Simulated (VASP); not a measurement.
# LiBH4 (F-43m) in VASP: single point with PBEsol

Aim: the single point of LiBH4 with PBEsol.

All numbers are computed with VASP 6.6.1; they aren't measurements. Logs are shortened: lines on timing, memory, paths and dates and some standing lists are left out, and cuts for length are marked.

## 1. The structure

Symmetry: F-43m, No. 216, cubic system. The conventional cell has a = 5.711 Å, b = 5.711 Å, c = 5.711 Å, α = 90.00°, β = 90.00°, γ = 90.00°. Li (site symmetry -43m) has 12 H at 2.37 Å as nearest neighbours. B (site symmetry -43m) is surrounded by 4 H at 1.22 Å. H (site symmetry 3m) is surrounded by 1 B at 1.22 Å.

The cell comes from a database or a generator and needn't be the stable form of this composition.

## 2. Single point, PBEsol

INCAR

```
SYSTEM = LiBH4
PREC = Accurate ; ENCUT = 520
EDIFF = 1E-6 ; ISMEAR = 0
SIGMA = 0.01 ; LREAL = .False.
LASPH = .True. ; NELM = 80
ALGO = Normal ; ISIF = 2
LWAVE = .False. ; LCHARG = .False.
GGA = PS ; NBANDS = 14
```

KPOINTS

```
Automatic mesh
0
Gamma
  6 6 6
  0 0 0
```

POSCAR

```
LiBH4
1.0
    0.0000000000      2.8553190000      2.8553190000
    2.8553190000      0.0000000000      2.8553190000
    2.8553190000      2.8553190000      0.0000000000
Li B H
1 1 4
Direct
    0.0000000000      0.0000000000      0.0000000000
    0.5000000000      0.5000000000      0.5000000000
    0.3767866700      0.3767866700      0.3767866700
    0.8696400000      0.3767866700      0.3767866700
    0.3767866700      0.3767866700      0.8696400000
    0.3767866700      0.8696400000      0.3767866700
```

Potentials or basis: VASP PAW PBE potentials, release 64 (Li_sv, B, H).

Launch:

```
$ cat potpaw_PBE.64/Li_sv/POTCAR potpaw_PBE.64/B/POTCAR potpaw_PBE.64/H/POTCAR > POTCAR
$ mpirun -np 1 vasp_std > vasp.out
```

OUTCAR:

```text
SYSTEM = LiBH4
   PREC = Accurate
   ENCUT = 520
   EDIFF = 1E-6
   ISMEAR = 0
   LREAL = .False.
   LASPH = .True.
   NELM = 80
   ISIF = 2
   GGA = PS

 ion  position               nearest neighbor table
   1  0.000  0.000  0.000-
   2  0.500  0.500  0.500-   3 1.22   4 1.22   5 1.22   6 1.22
   3  0.377  0.377  0.377-   2 1.22
   4  0.870  0.377  0.377-   2 1.22
   5  0.377  0.377  0.870-   2 1.22
   6  0.377  0.870  0.377-   2 1.22

  LATTYP: Found a face centered cubic cell.
 ALAT       =     5.7106380000

  Lattice vectors:

 A1 = (   0.0000000000,   2.8553190000,   2.8553190000)
 A2 = (   2.8553190000,   0.0000000000,   2.8553190000)
 A3 = (   2.8553190000,   2.8553190000,   0.0000000000)

Analysis of symmetry for initial positions (statically):
=====================================================================
 Subroutine PRICEL returns:
 Original cell was already a primitive cell.

 Routine SETGRP: Setting up the symmetry group for a
 face centered cubic supercell.

 Subroutine GETGRP returns: Found 24 space group operations
 (whereof 24 operations were pure point group operations)
 out of a pool of 48 trial point group operations.

The static configuration has the point symmetry T_d .

Analysis of symmetry for dynamics (positions and initial velocities):
=====================================================================
 Subroutine PRICEL returns:
 Original cell was already a primitive cell.

 Routine SETGRP: Setting up the symmetry group for a
 face centered cubic supercell.

 Subroutine GETGRP returns: Found 24 space group operations
 (whereof 24 operations were pure point group operations)
 out of a pool of 48 trial point group operations.

The dynamic configuration has the point symmetry T_d .

 Subroutine INISYM returns: Found 24 space group operations
 (whereof 24 operations are pure point group operations),
 and found     1 'primitive' translations

----------------------------------------------------------------------------------------

                                     Primitive cell

  volume of cell :      46.5580

  direct lattice vectors                    reciprocal lattice vectors
     0.000000000  2.855319000  2.855319000    -0.175111783  0.175111783  0.175111783
     2.855319000  0.000000000  2.855319000     0.175111783 -0.175111783  0.175111783
     2.855319000  2.855319000  0.000000000     0.175111783  0.175111783 -0.175111783

  length of vectors
     4.038030855  4.038030855  4.038030855     0.303302504  0.303302504  0.303302504

  position of ions in fractional coordinates (direct lattice)
     0.000000000  0.000000000  0.000000000
     0.500000000  0.500000000  0.500000000
     0.376786670  0.376786670  0.376786670
     0.869640000  0.376786670  0.376786670
     0.376786670  0.376786670  0.869640000
     0.376786670  0.869640000  0.376786670

  ion indices of the primitive-cell ions
   primitive index   ion index
                 1           1
                 2           2
                 3           3
                 4           4
                 5           5
                 6           6

----------------------------------------------------------------------------------------

 KPOINTS: Automatic mesh

Automatic generation of k-mesh.
 Grid dimensions read from file:
 generate k-points for:    6    6    6

 Generating k-lattice:

  Cartesian coordinates                     Fractional coordinates (reciprocal lattice)
    -0.029185297  0.029185297  0.029185297     0.166666667  0.000000000  0.000000000
     0.029185297 -0.029185297  0.029185297     0.000000000  0.166666667  0.000000000
     0.029185297  0.029185297 -0.029185297     0.000000000  0.000000000  0.166666667

  Length of vectors
     0.050550417  0.050550417  0.050550417

  Shift w.r.t. Gamma in fractional coordinates (k-lattice)
     0.000000000  0.000000000  0.000000000

 Subroutine IBZKPT returns following result:
 ===========================================

 Found     16 irreducible k-points:

 Following reciprocal coordinates:
            Coordinates               Weight
  0.000000  0.000000  0.000000      1.000000
  0.166667  0.000000  0.000000      8.000000
  0.333333  0.000000  0.000000      8.000000
  0.500000  0.000000  0.000000      4.000000
  0.166667  0.166667  0.000000      6.000000
  0.333333  0.166667  0.000000     24.000000
[... 8 lines left out ...]
 -0.333333  0.333333  0.166667     24.000000
 -0.333333  0.500000  0.166667     12.000000
   k-points           NKPTS =     16   k-points in BZ     NKDIM =     16   number of bands    NBANDS=     14
   number of dos      NEDOS =    301   number of ions     NIONS =      6
   total plane-waves  NPLWV =  27000
   dimension x,y,z NGX =    30 NGY =   30 NGZ =   30
   dimension x,y,z NGXF=    60 NGYF=   60 NGZF=   60
   ions per type =               1   1   4
   NGX,Y,Z   is equivalent  to a cutoff of  12.35, 12.35, 12.35 a.u.
   NGXF,Y,Z  is equivalent  to a cutoff of  24.70, 24.70, 24.70 a.u.
 SYSTEM =  LiBH4
   PREC   = accura    normal or accurate (medium, high low for compatibility)
   ISTART =      0    job   : 0-new  1-cont  2-samecut
   ICHARG =      2    charge: 1-file 2-atom 10-const
   ISPIN  =      1    spin polarized calculation?
   LNONCOLLINEAR =      F non collinear calculations
   LSORBIT =      F    spin-orbit coupling
   LASPH  =      T    aspherical Exc in radial PAW
   ENCUT  =  520.0 eV  38.22 Ry    6.18 a.u.   7.51  7.51  7.51*2*pi/ulx,y,z
   NELM   =     80;   NELMIN=  2; NELMDL= -5     # of ELM steps
   EDIFF  = 0.1E-05   stopping-criterion for ELM
   LREAL  =      F    real-space projection
   EDIFFG = 0.1E-04   stopping-criterion for IOM
   NSW    =      0    number of steps for IOM
   IBRION =     -1    ionic relax: 0-MD 1-quasi-New 2-CG
   NFREE  =      0    steps in history (QN), initial steepest desc. (CG)
   ISIF   =      2    stress and relaxation
   ISYM   =      2    0-nonsym 1-usesym 2-fastsym
   POTIM  = 0.5000    time-step for ionic-motion
   TEBEG  =    0.0;   TEEND  =   0.0 temperature during run
   PSTRESS=    0.0 pullay stress
   NELECT =      10.0000    total number of electrons
   NUPDOWN=      -1.0000    fix difference up-down
   EMIN   =  10.00;   EMAX   =-10.00  energy-range for DOS
   EFERMI =   0.00;   METHOD = LEGACY
   ISMEAR =     0;   SIGMA  =   0.01  broadening in eV -4-tet -1-fermi 0-gaus
   EFERMI_NEDOS =   21; number of points for ismear=-14 and -15
   IALGO  =     38    algorithm
   IMIX   =      4    mixing-type and parameters
     AMIX     =   0.40;   BMIX     =  1.00
     AMIX_MAG =   1.60;   BMIX_MAG =  1.00
  volume/ion in A,a.u.               =       7.76        52.36
  Fermi-wavevector in a.u.,A,eV,Ry     =   0.980416  1.852717 13.078120  0.961215
  Thomas-Fermi vector in A             =   2.111344
   LORBIT       =      0    0 simple, 1 ext, 2 COOP (PROOUT), +10 PAW based schemes
   GGA     = PS    functional components
   LHFCALC =     F    Hartree Fock is set to
   AEXX    =    0.0000 exact exchange contribution
   IVDW    =     0    specifies the selected vdW correction
   LEPSILON=     F    determine dielectric tensor
   LRPA    =     F    only Hartree local field effects (RPA)
 non-spin polarized calculation
 Gauss-broadening in eV      SIGMA  =   0.01
  energy-cutoff  :      520.00
  volume of cell :       46.56
 maximum number of plane-waves:      1272
   NGX = 15   NGY = 15   NGZ = 15

 number of electron      10.0000000 magnetization

 number of electron       9.9999990 magnetization

 Free energy of the ion-electron system (eV)
  ---------------------------------------------------
  ext. energy  EPLUGINS =         0.00000000
  ---------------------------------------------------
  free energy    TOTEN  =       -23.76040358 eV

  energy without entropy =      -23.76040358  energy(sigma->0) =      -23.76040358

 E-fermi :  -2.0862     XC(G=0):  -8.1899

 val. band max:       -2.1336771812   @ k =   0.0000   0.0000   0.0000
 cond. band min:       3.8550009011   @ k =   0.5000   0.0000   0.0000
 fundamental gap:      5.9886780823
 Fermi energy:        -2.0861863217

 k-point     1 :       0.0000    0.0000    0.0000
  band No.  band energies     occupation
      1     -45.7794      2.00000
      2      -9.9285      2.00000
      3      -2.1337      2.00000
      4      -2.1337      2.00000
      5      -2.1337      2.00000
      6       5.0930      0.00000
      7       6.6595      0.00000
      8       6.6595      0.00000
      9       6.6595      0.00000
     10       8.6116      0.00000
     11      10.3074      0.00000
     12      10.3074      0.00000
     13      10.3074      0.00000
     14      12.1495      0.00000

 k-point     2 :       0.1667    0.0000    0.0000
  band No.  band energies     occupation
      1     -45.7794      2.00000
      2      -9.6963      2.00000
      3      -2.9346      2.00000
      4      -2.2164      2.00000
      5      -2.2164      2.00000
      6       5.1399      0.00000
      7       6.2328      0.00000
      8       6.8037      0.00000
      9       6.8037      0.00000
     10       9.4892      0.00000
     11       9.4991      0.00000
     12       9.4991      0.00000
     13      11.7116      0.00000
     14      14.1642      0.00000

 k-point     3 :       0.3333    0.0000    0.0000
  band No.  band energies     occupation
      1     -45.7791      2.00000
      2      -9.0973      2.00000
      3      -4.4396      2.00000
      4      -2.3689      2.00000
      5      -2.3689      2.00000
      6       4.2058      0.00000
      7       6.4860      0.00000
      8       6.4860      0.00000
      9       7.7413      0.00000
     10       9.9570      0.00000
     11      10.3194      0.00000
     12      10.3194      0.00000
     13      14.6564      0.00000
     14      15.5897      0.00000

 k-point     4 :       0.5000    0.0000    0.0000
  band No.  band energies     occupation
      1     -45.7788      2.00000
      2      -8.6612      2.00000
      3      -5.2557      2.00000
      4      -2.4390      2.00000
      5      -2.4390      2.00000
      6       3.8550      0.00000
      7       6.2066      0.00000
      8       6.2066      0.00000
      9       8.7478      0.00000
     10      10.3212      0.00000
     11      11.9129      0.00000
     12      11.9129      0.00000
     13      13.3017      0.00000
     14      14.2829      0.00000

 k-point     5 :       0.1667    0.1667    0.0000
  band No.  band energies     occupation
      1     -45.7793      2.00000
      2      -9.6151      2.00000
      3      -2.9051      2.00000
      4      -2.4065      2.00000
      5      -2.4065      2.00000
      6       5.3414      0.00000
      7       5.8808      0.00000
      8       7.0745      0.00000
      9       7.0745      0.00000
     10       7.5886      0.00000
     11      11.1213      0.00000
[... 140 lines left out ...]
 k-point    14 :       0.5000    0.3333    0.1667
  band No.  band energies     occupation
      1     -45.7789      2.00000
      2      -8.5765      2.00000
      3      -4.8345      2.00000
      4      -3.2240      2.00000
      5      -2.7313      2.00000
      6       5.0620      0.00000
      7       5.9314      0.00000
      8       6.2940      0.00000
      9       8.2190      0.00000
     10       9.0792      0.00000
     11      11.7914      0.00000
     12      12.8115      0.00000
     13      14.0731      0.00000
     14      15.5372      0.00000

 k-point    15 :      -0.3333    0.3333    0.1667
  band No.  band energies     occupation
      1     -45.7787      2.00000
      2      -8.1919      2.00000
      3      -5.3382      2.00000
      4      -3.4340      2.00000
      5      -2.8760      2.00000
      6       5.2517      0.00000
      7       5.7442      0.00000
      8       6.9879      0.00000
      9       7.7913      0.00000
     10       9.9577      0.00000
     11      10.8494      0.00000
     12      12.7110      0.00000
     13      14.3368      0.00000
     14      16.5260      0.00000

 k-point    16 :      -0.3333    0.5000    0.1667
  band No.  band energies     occupation
      1     -45.7787      2.00000
      2      -7.9735      2.00000
      3      -5.5622      2.00000
      4      -3.4000      2.00000
      5      -3.1200      2.00000
      6       4.9508      0.00000
      7       5.5209      0.00000
      8       7.5269      0.00000
      9       7.8336      0.00000
     10      10.0239      0.00000
     11      11.7140      0.00000
     12      12.4260      0.00000
     13      15.4824      0.00000
     14      16.2563      0.00000

------------------------ aborting loop because EDIFF is reached ----------------------------------------

  FORCE on cell =-STRESS in cart. coord.  units (eV):
  Direction    XX          YY          ZZ          XY          YZ          ZX
  --------------------------------------------------------------------------------------
  -------------------------------------------------------------------------------------
  Total       -0.1275096     -0.1275096     -0.1275096     -0.0000000      0.0000000     -0.0000000
  in kB       -4.3879302     -4.3879302     -4.3879302     -0.0000000      0.0000000     -0.0000000
  external PRESSURE =      -4.3879302 kB  Pullay stress =       0.0000000 kB

 VOLUME and BASIS-vectors are now :
 -----------------------------------------------------------------------------
  energy-cutoff  :      520.00
  volume of cell :       46.56
      direct lattice vectors                 reciprocal lattice vectors
     0.000000000  2.855319000  2.855319000    -0.175111783  0.175111783  0.175111783
     2.855319000  0.000000000  2.855319000     0.175111783 -0.175111783  0.175111783
     2.855319000  2.855319000  0.000000000     0.175111783  0.175111783 -0.175111783

 POSITION                                       TOTAL-FORCE (eV/Angst)
 -----------------------------------------------------------------------------------
      0.00000      0.00000      0.00000        -0.000000     -0.000000     -0.000000
      2.85532      2.85532      2.85532        -0.000000     -0.000000     -0.000000
      2.15169      2.15169      2.15169        -0.086298     -0.086298     -0.086298
      2.15169      3.55895      3.55895        -0.086298      0.086298      0.086298
      3.55895      3.55895      2.15169         0.086298      0.086298     -0.086298
      3.55895      2.15169      3.55895         0.086298     -0.086298      0.086298
 -----------------------------------------------------------------------------------
    total drift:                               -0.000003     -0.000003     -0.000002

  FREE ENERGIE OF THE ION-ELECTRON SYSTEM (eV)
  ---------------------------------------------------
  free  energy   TOTEN  =       -23.7604035789 eV

  energy  without entropy=      -23.7604035789  energy(sigma->0) =      -23.76040358
```

Run time: 12 s. Hardware: 1 thread of Intel Xeon Platinum 8259CL at 2.50GHz (Skylake/Cascade Lake), shared host; peak memory 0.16 GiB.

Results:

```yaml
Free_energy: -23.7604 eV
Largest_force: 0.149 eV/Å
Band_gap_on_the_k_mesh: 5.99 eV, indirect (least direct gap 6.29 eV)
```

Forces in eV/Å, atoms in the order of the input:
```
Li   0.000  0.000  0.000
B    0.000  0.000  0.000
H   -0.086 -0.086 -0.086
H   -0.086  0.086  0.086
H    0.086  0.086 -0.086
H    0.086 -0.086  0.086
```

Caveat: the cutoff is under 1.25 times the usual one of these potentials, so pressure, stress and relaxed cells hold a basis-set (Pulay) error; the PAW data sets were made with another functional, which shifts forces and pressure a little.
